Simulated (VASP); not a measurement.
# MnRh (Pm-3m) in VASP: single point with PBEsol

Aim: the single point of MnRh with PBEsol.

All numbers are computed with VASP 6.6.1; they aren't measurements. Logs are shortened: lines on timing, memory, paths and dates and some standing lists are left out, and cuts for length are marked.

**1. The cell of the first run**

The structure is cubic, space group Pm-3m (No. 221). The conventional cell has a = 3.044 Å, b = 3.044 Å, c = 3.044 Å, α = 90.00°, β = 90.00°, γ = 90.00°. Mn (site symmetry m-3m) has 8 Rh at 2.64 Å and 6 Mn at 3.04 Å within 3.5 Å. Within 3.5 Å of Rh (site symmetry m-3m) lie 8 Mn at 2.64 Å and 6 Rh at 3.04 Å.

**2. Single point, PBEsol, collinear spin, ferromagnetic start**

INCAR

```
SYSTEM = MnRh
ALGO = Normal ; EDIFF = 1E-6
ENCUT = 520 ; GGA = PS
ISIF = 2 ; ISMEAR = -1
ISPIN = 2 ; LASPH = .True.
LCHARG = .False. ; LMAXMIX = 4
LORBIT = 11 ; LREAL = .False.
LWAVE = .False. ; MAGMOM = 3.5 0
NBANDS = 25 ; NELM = 150
PREC = Accurate ; SIGMA = 0.1
```

KPOINTS

```
k-points
0
Gamma
  12 12 12
  0 0 0
```

POSCAR

```
MnRh
1.0
    3.0440000000      0.0000000000      0.0000000000
    0.0000000000      3.0440000000      0.0000000000
    0.0000000000      0.0000000000      3.0440000000
Mn Rh
1 1
Direct
    0.0000000000      0.0000000000      0.0000000000
    0.5000000000      0.5000000000      0.5000000000
```

Potentials or basis: VASP PAW PBE potentials, release 64 (Mn_pv, Rh_pv).

Launch:

```
> cat potpaw_PBE.64/Mn_pv/POTCAR potpaw_PBE.64/Rh_pv/POTCAR > POTCAR
> mpirun -np 1 vasp_std > vasp.out
```

OUTCAR:

```text
SYSTEM = MnRh
   EDIFF = 1E-6
   ENCUT = 520
   GGA = PS
   ISIF = 2
   ISMEAR = -1
   ISPIN = 2
   LASPH = .True.
   LORBIT = 11
   LREAL = .False.
   NELM = 150
   PREC = Accurate

 ion  position               nearest neighbor table
   1  0.000  0.000  0.000-   2 2.64   2 2.64   2 2.64   2 2.64   2 2.64   2 2.64   2 2.64   2 2.64

   2  0.500  0.500  0.500-   1 2.64   1 2.64   1 2.64   1 2.64   1 2.64   1 2.64   1 2.64   1 2.64

  LATTYP: Found a simple cubic cell.
 ALAT       =     3.0440000000

  Lattice vectors:

 A1 = (   3.0440000000,   0.0000000000,   0.0000000000)
 A2 = (   0.0000000000,   3.0440000000,   0.0000000000)
 A3 = (   0.0000000000,   0.0000000000,   3.0440000000)

Analysis of symmetry for initial positions (statically):
=====================================================================
 Subroutine PRICEL returns:
 Original cell was already a primitive cell.

 Routine SETGRP: Setting up the symmetry group for a
 simple cubic supercell.

 Subroutine GETGRP returns: Found 48 space group operations
 (whereof 48 operations were pure point group operations)
 out of a pool of 48 trial point group operations.

The static configuration has the point symmetry O_h .

Analysis of symmetry for dynamics (positions and initial velocities):
=====================================================================
 Subroutine PRICEL returns:
 Original cell was already a primitive cell.

 Routine SETGRP: Setting up the symmetry group for a
 simple cubic supercell.

 Subroutine GETGRP returns: Found 48 space group operations
 (whereof 48 operations were pure point group operations)
 out of a pool of 48 trial point group operations.

The dynamic configuration has the point symmetry O_h .

Analysis of structural, dynamic, and magnetic symmetry:
=====================================================================
 Subroutine PRICEL returns:
 Original cell was already a primitive cell.

 Routine SETGRP: Setting up the symmetry group for a
 simple cubic supercell.

 Subroutine GETGRP returns: Found 48 space group operations
 (whereof 48 operations were pure point group operations)
 out of a pool of 48 trial point group operations.

The overall configuration has the point symmetry O_h .

 Subroutine INISYM returns: Found 48 space group operations
 (whereof 48 operations are pure point group operations),
 and found     1 'primitive' translations

----------------------------------------------------------------------------------------

                                     Primitive cell

  volume of cell :      28.2055

  direct lattice vectors                    reciprocal lattice vectors
     3.044000000  0.000000000  0.000000000     0.328515112  0.000000000  0.000000000
     0.000000000  3.044000000  0.000000000     0.000000000  0.328515112  0.000000000
     0.000000000  0.000000000  3.044000000     0.000000000  0.000000000  0.328515112

  length of vectors
     3.044000000  3.044000000  3.044000000     0.328515112  0.328515112  0.328515112

  position of ions in fractional coordinates (direct lattice)
     0.000000000  0.000000000  0.000000000
     0.500000000  0.500000000  0.500000000

  ion indices of the primitive-cell ions
   primitive index   ion index
                 1           1
                 2           2

----------------------------------------------------------------------------------------

 KPOINTS: k-points

Automatic generation of k-mesh.
 Grid dimensions read from file:
 generate k-points for:   12   12   12

 Generating k-lattice:

  Cartesian coordinates                     Fractional coordinates (reciprocal lattice)
     0.027376259  0.000000000  0.000000000     0.083333333  0.000000000  0.000000000
     0.000000000  0.027376259  0.000000000     0.000000000  0.083333333  0.000000000
     0.000000000  0.000000000  0.027376259     0.000000000  0.000000000  0.083333333

  Length of vectors
     0.027376259  0.027376259  0.027376259

  Shift w.r.t. Gamma in fractional coordinates (k-lattice)
     0.000000000  0.000000000  0.000000000

 Subroutine IBZKPT returns following result:
 ===========================================

 Found     84 irreducible k-points:

 Following reciprocal coordinates:
            Coordinates               Weight
  0.000000  0.000000  0.000000      1.000000
  0.083333  0.000000  0.000000      6.000000
  0.166667  0.000000  0.000000      6.000000
  0.250000  0.000000  0.000000      6.000000
  0.333333  0.000000  0.000000      6.000000
  0.416667  0.000000  0.000000      6.000000
[... 16 lines left out ...]
  0.333333  0.333333  0.000000     12.000000
  0.416667  0.333333  0.000000     24.000000
 [... further k-points ...]
   k-points           NKPTS =     84   k-points in BZ     NKDIM =     84   number of bands    NBANDS=     25
   number of dos      NEDOS =    301   number of ions     NIONS =      2
   total plane-waves  NPLWV =  13824
   dimension x,y,z NGX =    24 NGY =   24 NGZ =   24
   dimension x,y,z NGXF=    48 NGYF=   48 NGZF=   48
   ions per type =               1   1
   NGX,Y,Z   is equivalent  to a cutoff of  13.11, 13.11, 13.11 a.u.
   NGXF,Y,Z  is equivalent  to a cutoff of  26.21, 26.21, 26.21 a.u.
 SYSTEM =  MnRh
   PREC   = accura    normal or accurate (medium, high low for compatibility)
   ISTART =      0    job   : 0-new  1-cont  2-samecut
   ICHARG =      2    charge: 1-file 2-atom 10-const
   ISPIN  =      2    spin polarized calculation?
   LNONCOLLINEAR =      F non collinear calculations
   LSORBIT =      F    spin-orbit coupling
   LASPH  =      T    aspherical Exc in radial PAW
   ENCUT  =  520.0 eV  38.22 Ry    6.18 a.u.   5.66  5.66  5.66*2*pi/ulx,y,z
   NELM   =    150;   NELMIN=  2; NELMDL= -5     # of ELM steps
   EDIFF  = 0.1E-05   stopping-criterion for ELM
   LREAL  =      F    real-space projection
   EDIFFG = 0.1E-04   stopping-criterion for IOM
   NSW    =      0    number of steps for IOM
   IBRION =     -1    ionic relax: 0-MD 1-quasi-New 2-CG
   NFREE  =      0    steps in history (QN), initial steepest desc. (CG)
   ISIF   =      2    stress and relaxation
   ISYM   =      2    0-nonsym 1-usesym 2-fastsym
   POTIM  = 0.5000    time-step for ionic-motion
   TEBEG  =    0.0;   TEEND  =   0.0 temperature during run
   PSTRESS=    0.0 pullay stress
   NELECT =      28.0000    total number of electrons
   NUPDOWN=      -1.0000    fix difference up-down
   EMIN   =  10.00;   EMAX   =-10.00  energy-range for DOS
   EFERMI =   0.00;   METHOD = LEGACY
   ISMEAR =    -1;   SIGMA  =   0.10  broadening in eV -4-tet -1-fermi 0-gaus
   EFERMI_NEDOS =   21; number of points for ismear=-14 and -15
   IALGO  =     38    algorithm
   IMIX   =      4    mixing-type and parameters
     AMIX     =   0.40;   BMIX     =  1.00
     AMIX_MAG =   1.60;   BMIX_MAG =  1.00
  volume/ion in A,a.u.               =      14.10        95.17
  Fermi-wavevector in a.u.,A,eV,Ry     =   1.633113  3.086136 36.287521  2.667058
  Thomas-Fermi vector in A             =   2.724972
   LORBIT       =     11    0 simple, 1 ext, 2 COOP (PROOUT), +10 PAW based schemes
   GGA     = PS    functional components
   LHFCALC =     F    Hartree Fock is set to
   AEXX    =    0.0000 exact exchange contribution
   IVDW    =     0    specifies the selected vdW correction
   LEPSILON=     F    determine dielectric tensor
   LRPA    =     F    only Hartree local field effects (RPA)
 spin polarized calculation
  energy-cutoff  :      520.00
  volume of cell :       28.21
 maximum number of plane-waves:       772
 NGX is ok and might be reduce to    24
   NGX = 11   NGY = 11   NGZ = 11

 number of electron      28.0000021 magnetization       4.0934361

 Free energy of the ion-electron system (eV)
  ---------------------------------------------------
  ext. energy  EPLUGINS =         0.00000000
  ---------------------------------------------------
  free energy    TOTEN  =       -17.97041699 eV

  energy without entropy =      -17.91751970  energy(sigma->0) =      -17.94396835

 E-fermi :   9.3342     XC(G=0): -13.2715

 val. band max:        9.3328602852   @ k =   0.5000   0.4167   0.1667
 cond. band min:       9.3367831835   @ k =   0.3333   0.1667   0.0833
 fundamental gap:      0.0039228983
 Fermi energy:         9.3341726962

 spin component 1

 k-point     1 :       0.0000    0.0000    0.0000
  band No.  band energies     occupation
      1     -40.1636      1.00000
      2     -40.1636      1.00000
      3     -40.1636      1.00000
      4     -36.9615      1.00000
      5     -36.9615      1.00000
      6     -36.9615      1.00000
[... 17 lines left out ...]
     24      28.9249      0.00000
     25      28.9249      0.00000

 k-point     2 :       0.0833    0.0000    0.0000
  band No.  band energies     occupation
      1     -40.1661      1.00000
      2     -40.1628      1.00000
      3     -40.1628      1.00000
      4     -36.9694      1.00000
      5     -36.9615      1.00000
      6     -36.9615      1.00000
[... 608 lines left out ...]
 k-point    24 :       0.4167    0.3333    0.0000
  band No.  band energies     occupation
      1     -40.2063      1.00000
      2     -40.1964      1.00000
      3     -40.1500      1.00000
      4     -37.0517      1.00000
      5     -37.0294      1.00000
      6     -36.9558      1.00000
[... 17 lines left out ...]
     24      27.7584      0.00000
     25      30.0545      0.00000

 [... further k-points ...]

 spin component 2

 k-point     1 :       0.0000    0.0000    0.0000
  band No.  band energies     occupation
      1     -36.6692      1.00000
      2     -36.6692      1.00000
      3     -36.6692      1.00000
      4     -36.3058      1.00000
      5     -36.3058      1.00000
      6     -36.3058      1.00000
[... 17 lines left out ...]
     24      29.0996      0.00000
     25      29.0996      0.00000

 k-point     2 :       0.0833    0.0000    0.0000
  band No.  band energies     occupation
      1     -36.6694      1.00000
      2     -36.6630      1.00000
      3     -36.6630      1.00000
      4     -36.3169      1.00000
      5     -36.3113      1.00000
      6     -36.3113      1.00000
[... 608 lines left out ...]
 k-point    24 :       0.4167    0.3333    0.0000
  band No.  band energies     occupation
      1     -36.7872      1.00000
      2     -36.7439      1.00000
      3     -36.5230      1.00000
      4     -36.4314      1.00000
      5     -36.3565      1.00000
      6     -36.3121      1.00000
[... 17 lines left out ...]
     24      28.4257      0.00000
     25      30.7587      0.00000

 [... further k-points ...]
[... 5 lines left out ...]
  --------------------------------------------------------------------------------------
  -------------------------------------------------------------------------------------
  Total       -1.7461906     -1.7461906     -1.7461906     -0.0000000      0.0000000     -0.0000000
  in kB      -99.1900909    -99.1900909    -99.1900909     -0.0000000      0.0000000     -0.0000000
  external PRESSURE =     -99.1900909 kB  Pullay stress =       0.0000000 kB

 VOLUME and BASIS-vectors are now :
 -----------------------------------------------------------------------------
  energy-cutoff  :      520.00
  volume of cell :       28.21
      direct lattice vectors                 reciprocal lattice vectors
     3.044000000  0.000000000  0.000000000     0.328515112  0.000000000  0.000000000
     0.000000000  3.044000000  0.000000000     0.000000000  0.328515112  0.000000000
     0.000000000  0.000000000  3.044000000     0.000000000  0.000000000  0.328515112

 POSITION                                       TOTAL-FORCE (eV/Angst)
 -----------------------------------------------------------------------------------
      0.00000      0.00000      0.00000         0.000000      0.000000      0.000000
      1.52200      1.52200      1.52200         0.000000      0.000000      0.000000
 -----------------------------------------------------------------------------------
    total drift:                                0.000000      0.000000     -0.000000

  FREE ENERGIE OF THE ION-ELECTRON SYSTEM (eV)
  ---------------------------------------------------
  free  energy   TOTEN  =       -17.9704169943 eV

  energy  without entropy=      -17.9175196981  energy(sigma->0) =      -17.94396835

 total charge

# of ion       s       p       d       tot
------------------------------------------
    1        0.348   6.278   4.932  11.559
    2        0.385   6.259   7.139  13.783
--------------------------------------------------
tot          0.733  12.537  12.071  25.341

 magnetization (x)

# of ion       s       p       d       tot
------------------------------------------
    1        0.018   0.016   3.451   3.486
    2       -0.018  -0.010   0.529   0.501
--------------------------------------------------
tot          0.001   0.005   3.980   3.987
```

Wall time 58 s (1 thread of AMD EPYC 9R45 (Zen 5), shared host); peak memory 0.18 GiB.

Results:

```yaml
Free_energy: -17.9704 eV
Pressure: -9.9 GPa
Net_moment: 4.09 μB per cell
Site_moments: Mn +3.49; Rh +0.50 μB
Valence_electrons_inside_the_program's_atomic_spheres: Mn 11.56; Rh 13.78
```

Caveat: the PAW data sets were made with another functional, which shifts forces and pressure a little.
